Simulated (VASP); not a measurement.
# BiPd (P6_3/mmc) in VASP: single point with PBEsol

Aim: the single point of BiPd with PBEsol.

Program: VASP 6.6.1. These are calculated values, not measurements. Logs are shortened: lines on timing, memory, paths and dates and some standing lists are left out, and cuts for length are marked.

### 1 The cell of the first run

Symmetry: P6_3/mmc, No. 194, hexagonal system. Conventional cell: a = 4.315 Å, b = 4.315 Å, c = 5.690 Å, α = 90.00°, β = 90.00°, γ = 120.00°. Within 3.8 Å of Bi (site symmetry -6m2) lie 6 Pd at 2.87 Å and 6 Bi at 3.78 Å. Within 3.7 Å of Pd (site symmetry -3m) lie 2 Pd at 2.85 Å and 6 Bi at 2.87 Å.

### 2 Single point, PBEsol (equal xx and yy strain of +2 %)

Input file INCAR:

```
SYSTEM = BiPd
PREC     = Accurate       ! precision mode
ENCUT    = 520            ! plane-wave cutoff, eV
EDIFF    = 1E-6           ! SCF threshold, eV
ISMEAR   = -1             ! smearing method
SIGMA    = 0.03           ! smearing width, eV
LREAL    = .FALSE.        ! projectors in reciprocal space
LASPH    = .TRUE.         ! aspherical terms in the spheres
NELM     = 100            ! most SCF steps
ALGO     = Normal         ! electronic algorithm
ISIF     = 2              ! what is computed and relaxed
LWAVE    = .FALSE.        ! write WAVECAR
LCHARG   = .TRUE.         ! write CHGCAR
GGA      = PS             ! functional
LELF     = .TRUE.         ! ELF
LVHAR    = .TRUE.       
NBANDS   = 33             ! bands
```

Input file KPOINTS:

```
Automatic mesh
0
G
  9 9 6
  0 0 0
```

Input file POSCAR:

```
BiPd
1.0
    4.3146011227      0.0000000000      0.0000000000
   -2.1573005614      3.7365541795      0.0000000000
    0.0000000000      0.0000000000      5.6900000000
Bi Pd
2 2
Direct
    0.3333333333      0.6666666667      0.2500000000
    0.6666666667      0.3333333333      0.7500000000
    0.0000000000      0.0000000000      0.0000000000
    0.0000000000      0.0000000000      0.5000000000
```

Potentials or basis: VASP PAW PBE potentials, release 64 (Bi_d, Pd).

Launch:

```bash
$ cat potpaw_PBE.64/Bi_d/POTCAR potpaw_PBE.64/Pd/POTCAR > POTCAR
$ mpirun -np 1 vasp_std > vasp.out
```

OUTCAR:

```text
SYSTEM = BiPd
   PREC = Accurate
   ENCUT = 520
   EDIFF = 1E-6
   ISMEAR = -1
   LREAL = .FALSE.
   LASPH = .TRUE.
   NELM = 100
   ISIF = 2
   GGA = PS

 ion  position               nearest neighbor table
   1  0.333  0.667  0.250-   3 2.87   4 2.87   3 2.87   4 2.87   3 2.87   4 2.87   2 3.78   2 3.78
                             2 3.78   2 3.78   2 3.78   2 3.78
   2  0.667  0.333  0.750-   3 2.87   4 2.87   3 2.87   4 2.87   3 2.87   4 2.87   1 3.78   1 3.78
                             1 3.78   1 3.78   1 3.78   1 3.78
   3  0.000  0.000  0.000-   4 2.85   4 2.85   1 2.87   2 2.87   2 2.87   1 2.87   2 2.87   1 2.87

   4  0.000  0.000  0.500-   3 2.85   3 2.85   1 2.87   2 2.87   2 2.87   1 2.87   2 2.87   1 2.87

  LATTYP: Found a hexagonal cell.
 ALAT       =     4.3146011227
 C/A-ratio  =     1.3187777591

  Lattice vectors:

 A1 = (   4.3146011227,   0.0000000000,   0.0000000000)
 A2 = (  -2.1573005614,   3.7365541795,   0.0000000000)
 A3 = (   0.0000000000,   0.0000000000,   5.6900000000)

Analysis of symmetry for initial positions (statically):
=====================================================================
 Subroutine PRICEL returns:
 Original cell was already a primitive cell.

 Routine SETGRP: Setting up the symmetry group for a
 hexagonal supercell.

 Subroutine GETGRP returns: Found 24 space group operations
 (whereof 12 operations were pure point group operations)
 out of a pool of 24 trial point group operations.

The static configuration has the point symmetry D_3d.
 The point group associated with its full space group is D_6h.

Analysis of symmetry for dynamics (positions and initial velocities):
=====================================================================
 Subroutine PRICEL returns:
 Original cell was already a primitive cell.

 Routine SETGRP: Setting up the symmetry group for a
 hexagonal supercell.

 Subroutine GETGRP returns: Found 24 space group operations
 (whereof 12 operations were pure point group operations)
 out of a pool of 24 trial point group operations.

The dynamic configuration has the point symmetry D_3d.
 The point group associated with its full space group is D_6h.

 Subroutine INISYM returns: Found 24 space group operations
 (whereof 12 operations are pure point group operations),
 and found     1 'primitive' translations

----------------------------------------------------------------------------------------

                                     Primitive cell

  volume of cell :      91.7327

  direct lattice vectors                    reciprocal lattice vectors
[... 91 lines left out ...]
   EDIFF  = 0.1E-05   stopping-criterion for ELM
   LREAL  =      F    real-space projection
   EDIFFG = 0.1E-04   stopping-criterion for IOM
   NSW    =      0    number of steps for IOM
   IBRION =     -1    ionic relax: 0-MD 1-quasi-New 2-CG
   NFREE  =      0    steps in history (QN), initial steepest desc. (CG)
   ISIF   =      2    stress and relaxation
   ISYM   =      2    0-nonsym 1-usesym 2-fastsym
   POTIM  = 0.5000    time-step for ionic-motion
   TEBEG  =    0.0;   TEEND  =   0.0 temperature during run
   PSTRESS=    0.0 pullay stress
   NELECT =      50.0000    total number of electrons
   NUPDOWN=      -1.0000    fix difference up-down
   EMIN   =  10.00;   EMAX   =-10.00  energy-range for DOS
   EFERMI =   0.00;   METHOD = LEGACY
   ISMEAR =    -1;   SIGMA  =   0.03  broadening in eV -4-tet -1-fermi 0-gaus
   EFERMI_NEDOS =   21; number of points for ismear=-14 and -15
   IALGO  =     38    algorithm
   IMIX   =      4    mixing-type and parameters
     AMIX     =   0.40;   BMIX     =  1.00
     AMIX_MAG =   1.60;   BMIX_MAG =  1.00
  volume/ion in A,a.u.               =      22.93       154.76
  Fermi-wavevector in a.u.,A,eV,Ry     =   1.337283  2.527099 24.331662  1.788327
  Thomas-Fermi vector in A             =   2.465844
   LORBIT       =      0    0 simple, 1 ext, 2 COOP (PROOUT), +10 PAW based schemes
   GGA     = PS    functional components
   LHFCALC =     F    Hartree Fock is set to
   AEXX    =    0.0000 exact exchange contribution
   IVDW    =     0    specifies the selected vdW correction
   LEPSILON=     F    determine dielectric tensor
   LRPA    =     F    only Hartree local field effects (RPA)
 non-spin polarized calculation
  energy-cutoff  :      520.00
  volume of cell :       91.73
 maximum number of plane-waves:      2514
   NGX = 17   NGY = 17   NGZ = 21

 number of electron      50.0000018 magnetization

 Free energy of the ion-electron system (eV)
  ---------------------------------------------------
  ext. energy  EPLUGINS =         0.00000000
  ---------------------------------------------------
  free energy    TOTEN  =       -21.77606958 eV

  energy without entropy =      -21.76741904  energy(sigma->0) =      -21.77174431

 E-fermi :   8.2687     XC(G=0): -11.3073

 val. band max:        8.2634620795   @ k =   0.1111   0.0000   0.1667
 cond. band min:       8.2908263956   @ k =   0.2222  -0.0000   0.1667
 fundamental gap:      0.0273643161
 Fermi energy:         8.2687131506

 k-point     1 :       0.0000    0.0000    0.0000
  band No.  band energies     occupation
      1     -14.4393      2.00000
      2     -14.4393      2.00000
      3     -14.4042      2.00000
      4     -14.3948      2.00000
      5     -14.3948      2.00000
      6     -14.3889      2.00000
[... 853 lines left out ...]
     32      16.5036      0.00000
     33      17.2166      0.00000

 [... further k-points ...]

------------------------ aborting loop because EDIFF is reached ----------------------------------------

  FORCE on cell =-STRESS in cart. coord.  units (eV):
  Direction    XX          YY          ZZ          XY          YZ          ZX
  --------------------------------------------------------------------------------------
  -------------------------------------------------------------------------------------
  Total       -2.0576291     -2.0576291     -2.0272515      0.0000000      0.0000000      0.0000000
  in kB      -35.9379642    -35.9379642    -35.4073976      0.0000000      0.0000000      0.0000000
  external PRESSURE =     -35.7611086 kB  Pullay stress =       0.0000000 kB

 VOLUME and BASIS-vectors are now :
 -----------------------------------------------------------------------------
  energy-cutoff  :      520.00
  volume of cell :       91.73
      direct lattice vectors                 reciprocal lattice vectors
     4.314601123  0.000000000  0.000000000     0.231771135  0.133813127  0.000000000
    -2.157300561  3.736554180  0.000000000     0.000000000  0.267626255  0.000000000
     0.000000000  0.000000000  5.690000000     0.000000000  0.000000000  0.175746924

 POSITION                                       TOTAL-FORCE (eV/Angst)
 -----------------------------------------------------------------------------------
     -0.00000      2.49104      1.42250        -0.000000      0.000000      0.000000
      2.15730      1.24552      4.26750        -0.000000     -0.000000      0.000000
      0.00000      0.00000      0.00000         0.000000     -0.000000      0.000000
      0.00000      0.00000      2.84500         0.000000     -0.000000      0.000000
 -----------------------------------------------------------------------------------
    total drift:                               -0.000000      0.000000      0.000000

  FREE ENERGIE OF THE ION-ELECTRON SYSTEM (eV)
  ---------------------------------------------------
  free  energy   TOTEN  =       -21.7760695820 eV

  energy  without entropy=      -21.7674190439  energy(sigma->0) =      -21.77174431
```

It took 91 s on 1 thread of Oxide Virtual Turin-like, shared host; peak memory 0.24 GiB.

What came out:

- Free energy: -21.7761 eV
- Pressure: -3.6 GPa
- Band gap on the k mesh: zero (bands 25 and 26 overlap by 3.74 eV)

Caveat: the cell differs from its parent crystal (equal xx and yy strain of +2 %); the cell stands under tension; the PAW data sets were made with another functional, which shifts forces and pressure a little; spin-orbit coupling is left out, which moves the levels of the heavy elements.

The gap in the log of VASP goes by the Fermi energy; the results here count the filled bands.